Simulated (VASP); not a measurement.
# HfVF6 (Fm-3m) in VASP: single point with r2SCAN+U

Aim: the single point of HfVF6 with r2SCAN+U.

Program: VASP 6.6.1. These are calculated values, not measurements. Logs are shortened: lines on timing, memory, paths and dates and some standing lists are left out, and cuts for length are marked.

### Step 1. The cell of the first run

The structure is cubic, space group Fm-3m (No. 225). Conventional cell: a = 8.127 Å, b = 8.127 Å, c = 8.127 Å, α = 90.00°, β = 90.00°, γ = 90.00°. Within 2.6 Å of F (site symmetry 4mm) lie 1 Hf at 1.99 Å and 1 V at 2.07 Å. Within 2.7 Å of V (site symmetry m-3m) lie 6 F at 2.07 Å. Hf (site symmetry m-3m) has 6 F at 1.99 Å within 2.6 Å.

### Step 2. Single point, r2SCAN+U, collinear spin, ferromagnetic start

Contents of POSCAR:

```
HfVF6
1.0
    0.0000000000      4.0634685000      4.0634685000
    4.0634685000      0.0000000000      4.0634685000
    4.0634685000      4.0634685000      0.0000000000
F V Hf
6 1 1
Direct
    0.2449100000      0.2449100000      0.7550900000
    0.7550900000      0.7550900000      0.2449100000
    0.7550900000      0.2449100000      0.2449100000
    0.2449100000      0.7550900000      0.7550900000
    0.2449100000      0.7550900000      0.2449100000
    0.7550900000      0.2449100000      0.7550900000
    0.5000000000      0.5000000000      0.5000000000
    0.0000000000      0.0000000000      0.0000000000
```

Contents of INCAR.step1:

```
SYSTEM = HfVF6
  PREC = Accurate
  ENCUT = 520
  ISMEAR = 1
  SIGMA = 0.0591
  LREAL = .False.
  LASPH = .True.
  NELM = 150
  ISPIN = 2
  MAGMOM = 0.01 0.01 0.01 0.01 0.01 0.01 2.53 0.01
  LMAXMIX = 4
  LDAU = .True.
  LDAUTYPE = 2
  LDAUL = -1 2 -1
  LDAUU = 0 5.8 0
  LDAUJ = 0 0 0
  NBANDS = 46
  GGA = PE
  ALGO = Normal
  EDIFF = 1E-4
  LWAVE = .True.
  LCHARG = .False.
```

Contents of INCAR.step2:

```
SYSTEM = HfVF6
  PREC = Accurate
  ENCUT = 520
  EDIFF = 1E-7
  ISMEAR = 1
  SIGMA = 0.0591
  LREAL = .False.
  LASPH = .True.
  NELM = 150
  ALGO = Normal
  ISIF = 2
  LWAVE = .False.
  LCHARG = .False.
  ISPIN = 2
  MAGMOM = 0.01 0.01 0.01 0.01 0.01 0.01 2.53 0.01
  LORBIT = 11
  LMAXMIX = 4
  LDAU = .True.
  LDAUTYPE = 2
  LDAUL = -1 2 -1
  LDAUU = 0 5.8 0
  LDAUJ = 0 0 0
  LDAUPRINT = 1
  METAGGA = R2SCAN
  LMIXTAU = .True.
  NBANDS = 46
  ISTART = 1
```

Contents of KPOINTS:

```
Automatic mesh
0
Gamma
  5 5 5
  0 0 0
```

Potentials or basis: VASP PAW PBE potentials, release 64 (F, V_sv, Hf_pv).

Command:

```console
$ cat potpaw_PBE.64/F/POTCAR potpaw_PBE.64/V_sv/POTCAR potpaw_PBE.64/Hf_pv/POTCAR > POTCAR
$ cp INCAR.step1 INCAR
$ mpirun -np 1 vasp_std > vasp.out
$ cp INCAR.step2 INCAR
$ mpirun -np 1 vasp_std > vasp.out
```

OUTCAR:

```text
SYSTEM = HfVF6
   PREC = Accurate
   ENCUT = 520
   EDIFF = 1E-7
   ISMEAR = 1
   LREAL = .False.
   LASPH = .True.
   NELM = 150
   ISIF = 2
   ISPIN = 2
   LORBIT = 11
   METAGGA = R2SCAN
   ISTART = 1

 ion  position               nearest neighbor table
   1  0.245  0.245  0.755-   8 1.99   7 2.07
   2  0.755  0.755  0.245-   8 1.99   7 2.07
   3  0.755  0.245  0.245-   8 1.99   7 2.07
   4  0.245  0.755  0.755-   8 1.99   7 2.07
   5  0.245  0.755  0.245-   8 1.99   7 2.07
   6  0.755  0.245  0.755-   8 1.99   7 2.07
   7  0.500  0.500  0.500-   1 2.07   2 2.07   3 2.07   4 2.07   5 2.07   6 2.07
   8  0.000  0.000  0.000-   1 1.99   2 1.99   3 1.99   4 1.99   5 1.99   6 1.99

  LATTYP: Found a face centered cubic cell.
 ALAT       =     8.1269370000

  Lattice vectors:

 A1 = (   0.0000000000,   4.0634685000,   4.0634685000)
 A2 = (   4.0634685000,   0.0000000000,   4.0634685000)
 A3 = (   4.0634685000,   4.0634685000,   0.0000000000)

Analysis of symmetry for initial positions (statically):
=====================================================================
 Subroutine PRICEL returns:
 Original cell was already a primitive cell.

 Routine SETGRP: Setting up the symmetry group for a
 face centered cubic supercell.

 Subroutine GETGRP returns: Found 48 space group operations
 (whereof 48 operations were pure point group operations)
 out of a pool of 48 trial point group operations.

The static configuration has the point symmetry O_h .

Analysis of symmetry for dynamics (positions and initial velocities):
=====================================================================
 Subroutine PRICEL returns:
 Original cell was already a primitive cell.

 Routine SETGRP: Setting up the symmetry group for a
 face centered cubic supercell.

 Subroutine GETGRP returns: Found 48 space group operations
 (whereof 48 operations were pure point group operations)
 out of a pool of 48 trial point group operations.

The dynamic configuration has the point symmetry O_h .

Analysis of structural, dynamic, and magnetic symmetry:
=====================================================================
 Subroutine PRICEL returns:
 Original cell was already a primitive cell.

 Routine SETGRP: Setting up the symmetry group for a
 face centered cubic supercell.

 Subroutine GETGRP returns: Found 48 space group operations
 (whereof 48 operations were pure point group operations)
 out of a pool of 48 trial point group operations.

The overall configuration has the point symmetry O_h .

 Subroutine INISYM returns: Found 48 space group operations
 (whereof 48 operations are pure point group operations),
 and found     1 'primitive' translations

----------------------------------------------------------------------------------------

                                     Primitive cell

  volume of cell :     134.1902

  direct lattice vectors                    reciprocal lattice vectors
     0.000000000  4.063468500  4.063468500    -0.123047589  0.123047589  0.123047589
     4.063468500  0.000000000  4.063468500     0.123047589 -0.123047589  0.123047589
     4.063468500  4.063468500  0.000000000     0.123047589  0.123047589 -0.123047589

  length of vectors
     5.746612263  5.746612263  5.746612263     0.213124675  0.213124675  0.213124675

  position of ions in fractional coordinates (direct lattice)
     0.244910000  0.244910000  0.755090000
     0.755090000  0.755090000  0.244910000
     0.755090000  0.244910000  0.244910000
     0.244910000  0.755090000  0.755090000
     0.244910000  0.755090000  0.244910000
     0.755090000  0.244910000  0.755090000
     0.500000000  0.500000000  0.500000000
     0.000000000  0.000000000  0.000000000

  ion indices of the primitive-cell ions
[... 95 lines left out ...]
   METAGGA = R2SCAN    functional components
   LHFCALC =     F    Hartree Fock is set to
   AEXX    =    0.0000 exact exchange contribution
   IVDW    =     0    specifies the selected vdW correction
   LEPSILON=     F    determine dielectric tensor
   LRPA    =     F    only Hartree local field effects (RPA)
 spin polarized calculation
 Methfessel and Paxton  Order N= 1 SIGMA  =   0.06
  energy-cutoff  :      520.00
  volume of cell :      134.19
 maximum number of plane-waves:      3695
 NGX is ok and might be reduce to    48
   NGX = 21   NGY = 21   NGZ = 21

atom =   7  type =  2  l = 2

 onsite density matrix

spin component  1

  0.9354  0.0000 -0.0000  0.0000  0.0000
  0.0000  0.9354  0.0000  0.0000 -0.0000
 -0.0000  0.0000  0.0659  0.0000 -0.0000
  0.0000  0.0000  0.0000  0.9354 -0.0000
  0.0000 -0.0000 -0.0000 -0.0000  0.0659

spin component  2

  0.0112  0.0000  0.0000 -0.0000  0.0000
  0.0000  0.0112  0.0000 -0.0000  0.0000
  0.0000  0.0000  0.0584  0.0000 -0.0000
 -0.0000 -0.0000  0.0000  0.0112  0.0000
  0.0000  0.0000 -0.0000  0.0000  0.0584

 occupancies and eigenvectors

  o =  0.0112  v =  0.0000  0.0000  0.0000  0.0000  0.0000  0.0000 -0.8206 -0.0000  0.5715 -0.0000      0.0000  0.0000  0.0000  0.0000  0.0000  0.0000  0.0000  0.0000  0.0000  0.0000
  o =  0.0112  v =  0.0000  0.0000  0.0000  0.0000  0.0000  0.0000 -0.5715 -0.0000 -0.8206 -0.0000      0.0000  0.0000  0.0000  0.0000  0.0000  0.0000  0.0000  0.0000  0.0000  0.0000
  o =  0.0112  v =  0.0000  0.0000  0.0000  0.0000  0.0000  1.0000  0.0000  0.0000  0.0000  0.0000      0.0000  0.0000  0.0000  0.0000  0.0000  0.0000  0.0000  0.0000  0.0000  0.0000
  o =  0.0584  v =  0.0000  0.0000  0.0000  0.0000  0.0000  0.0000  0.0000 -0.0081  0.0000 -1.0000      0.0000  0.0000  0.0000  0.0000  0.0000  0.0000  0.0000  0.0000  0.0000  0.0000
  o =  0.0584  v =  0.0000  0.0000  0.0000  0.0000  0.0000  0.0000  0.0000  1.0000 -0.0000 -0.0081      0.0000  0.0000  0.0000  0.0000  0.0000  0.0000  0.0000  0.0000  0.0000  0.0000
  o =  0.0659  v =  0.0000 -0.0000 -1.0000  0.0000  0.0057  0.0000  0.0000  0.0000  0.0000  0.0000      0.0000  0.0000  0.0000  0.0000  0.0000  0.0000  0.0000  0.0000  0.0000  0.0000
  o =  0.0659  v =  0.0000  0.0000  0.0057 -0.0000  1.0000  0.0000  0.0000  0.0000  0.0000  0.0000      0.0000  0.0000  0.0000  0.0000  0.0000  0.0000  0.0000  0.0000  0.0000  0.0000
  o =  0.9354  v =  0.0000 -0.6318  0.0000  0.7752  0.0000  0.0000  0.0000  0.0000  0.0000  0.0000      0.0000  0.0000  0.0000  0.0000  0.0000  0.0000  0.0000  0.0000  0.0000  0.0000
  o =  0.9354  v =  0.0000  0.7752 -0.0000  0.6318  0.0000  0.0000  0.0000  0.0000  0.0000  0.0000      0.0000  0.0000  0.0000  0.0000  0.0000  0.0000  0.0000  0.0000  0.0000  0.0000
  o =  0.9354  v =  1.0000  0.0000  0.0000  0.0000  0.0000  0.0000  0.0000  0.0000  0.0000  0.0000      0.0000  0.0000  0.0000  0.0000  0.0000  0.0000  0.0000  0.0000  0.0000  0.0000

 number of electron      65.0000027 magnetization       3.0000003

 Free energy of the ion-electron system (eV)
  ---------------------------------------------------
  ext. energy  EPLUGINS =         0.00000000
  ---------------------------------------------------
  free energy    TOTEN  =      -106.09081321 eV

  energy without entropy =     -106.09373877  energy(sigma->0) =     -106.09178839

 E-fermi :  -0.5439     XC(G=0):  -8.6154

 val. band max:       -0.5786631831   @ k =  -0.4000   0.4000   0.0000
 cond. band min:       4.1418188536   @ k =   0.0000   0.0000   0.0000
 fundamental gap:      4.7204820367
 Fermi energy:        -0.5439211542

 spin component 1

 k-point     1 :       0.0000    0.0000    0.0000
  band No.  band energies     occupation
      1     -65.2269      1.00000
      2     -38.1526      1.00000
      3     -38.1521      1.00000
      4     -38.1521      1.00000
      5     -32.7124      1.00000
      6     -32.7124      1.00000
[... 459 lines left out ...]
     43       8.4176      0.00000
     44       9.7087      0.00000
 Fermi energy:        -0.5439211542

 spin component 2

 k-point     1 :       0.0000    0.0000    0.0000
  band No.  band energies     occupation
      1     -61.9893      1.00000
      2     -34.8522      1.00000
      3     -34.8521      1.00000
      4     -34.8520      1.00000
      5     -32.6994      1.00000
      6     -32.6994      1.00000
[... 459 lines left out ...]
     43       8.7794      0.00000
     44      10.0242      0.00000
 [bands above 44 left out]

------------------------ aborting loop because EDIFF is reached ----------------------------------------

  FORCE on cell =-STRESS in cart. coord.  units (eV):
  Direction    XX          YY          ZZ          XY          YZ          ZX
  --------------------------------------------------------------------------------------
  -------------------------------------------------------------------------------------
  Total        1.5063613      1.5063613      1.5063613      0.0000000      0.0000000      0.0000000
  in kB       17.9853565     17.9853565     17.9853565      0.0000000      0.0000000      0.0000000
  external PRESSURE =      17.9853565 kB  Pullay stress =       0.0000000 kB

 VOLUME and BASIS-vectors are now :
 -----------------------------------------------------------------------------
  energy-cutoff  :      520.00
  volume of cell :      134.19
      direct lattice vectors                 reciprocal lattice vectors
     0.000000000  4.063468500  4.063468500    -0.123047589  0.123047589  0.123047589
     4.063468500  0.000000000  4.063468500     0.123047589 -0.123047589  0.123047589
     4.063468500  4.063468500  0.000000000     0.123047589  0.123047589 -0.123047589

 POSITION                                       TOTAL-FORCE (eV/Angst)
 -----------------------------------------------------------------------------------
      4.06347      4.06347      1.99037         0.000000      0.000000     -0.468684
      4.06347      4.06347      6.13657         0.000000      0.000000      0.468684
      1.99037      4.06347      4.06347        -0.468684      0.000000      0.000000
      6.13657      4.06347      4.06347         0.468684      0.000000      0.000000
      4.06347      1.99037      4.06347         0.000000     -0.468684      0.000000
      4.06347      6.13657      4.06347         0.000000      0.468684      0.000000
      4.06347      4.06347      4.06347         0.000000     -0.000000      0.000000
      0.00000      0.00000      0.00000         0.000000     -0.000000      0.000000
 -----------------------------------------------------------------------------------
    total drift:                                0.000000      0.000000      0.000000

  FREE ENERGIE OF THE ION-ELECTRON SYSTEM (eV)
  ---------------------------------------------------
  free  energy   TOTEN  =      -106.0908132060 eV

  energy  without entropy=     -106.0937387661  energy(sigma->0) =     -106.09178839

 total charge

# of ion       s       p       d       tot
------------------------------------------
    1        1.740   4.429   0.000   6.169
    2        1.740   4.429   0.000   6.169
    3        1.740   4.429   0.000   6.169
    4        1.740   4.429   0.000   6.169
    5        1.740   4.429   0.000   6.169
    6        1.740   4.429   0.000   6.169
    7        2.110   6.099   3.068  11.277
    8        0.315   6.692   1.397   8.404
--------------------------------------------------
tot         12.862  39.365   4.465  56.692

 magnetization (x)

# of ion       s       p       d       tot
------------------------------------------
    1       -0.000   0.003   0.000   0.002
    2       -0.000   0.003   0.000   0.002
    3       -0.000   0.003   0.000   0.002
    4       -0.000   0.003   0.000   0.002
    5       -0.000   0.003   0.000   0.002
    6       -0.000   0.003   0.000   0.002
    7        0.013   0.012   2.777   2.801
    8       -0.001  -0.002   0.014   0.011
--------------------------------------------------
tot          0.011   0.026   2.790   2.827
```

It took 14 min on 1 thread of Intel Xeon 8481C, shared host; peak memory 0.51 GiB.

Results:

- Free energy: -106.0908 eV
- Pressure: 1.8 GPa
- Largest force: 0.469 eV/Å
- Band gap on the k mesh: 4.72 eV (least direct gap 5.00 eV)
- Net moment: 3.00 μB per cell
- Site moments: F +0.00; V +2.80; Hf +0.01 μB
- Valence electrons inside the program's atomic spheres: F 6.17; V 11.28; Hf 8.40

Forces on the atoms (eV/Å):
```
F    0.000  0.000 -0.469
F    0.000  0.000  0.469
F   -0.469  0.000  0.000
F    0.469  0.000  0.000
F    0.000 -0.469  0.000
F    0.000  0.469  0.000
V    0.000  0.000  0.000
Hf   0.000  0.000  0.000
```

Levels at points of the mesh, in eV from the valence-band top:
Spin up:
```csv
k point,band 30,band 31,band 32,band 33,band 34,band 35,band 36,band 37,band 38,band 39
"(0.00, 0.00, 0.00)",-3.54,-3.54,-0.28,-0.28,-0.28,4.72,5.29,5.29,5.29,7.13
```
Spin down:
```csv
k point,band 29,band 30,band 31,band 32,band 33,band 34
"(0.00, 0.00, 0.00)",-3.51,-3.51,-3.51,4.92,5.02,5.02
```

Eigenvalues of the final occupation matrices:
```tsv
site	spin	trace	eigenvalues
site 7 d	1	2.94	0.07 0.07 0.94 0.94 0.94
site 7 d	2	0.15	0.01 0.01 0.01 0.06 0.06
```

Caveat: the PAW data sets were made with another functional, which shifts forces and pressure a little; spin-orbit coupling is left out, which moves the levels of the heavy elements; an odd mesh through Γ misses points on the zone boundary, where band edges can lie.
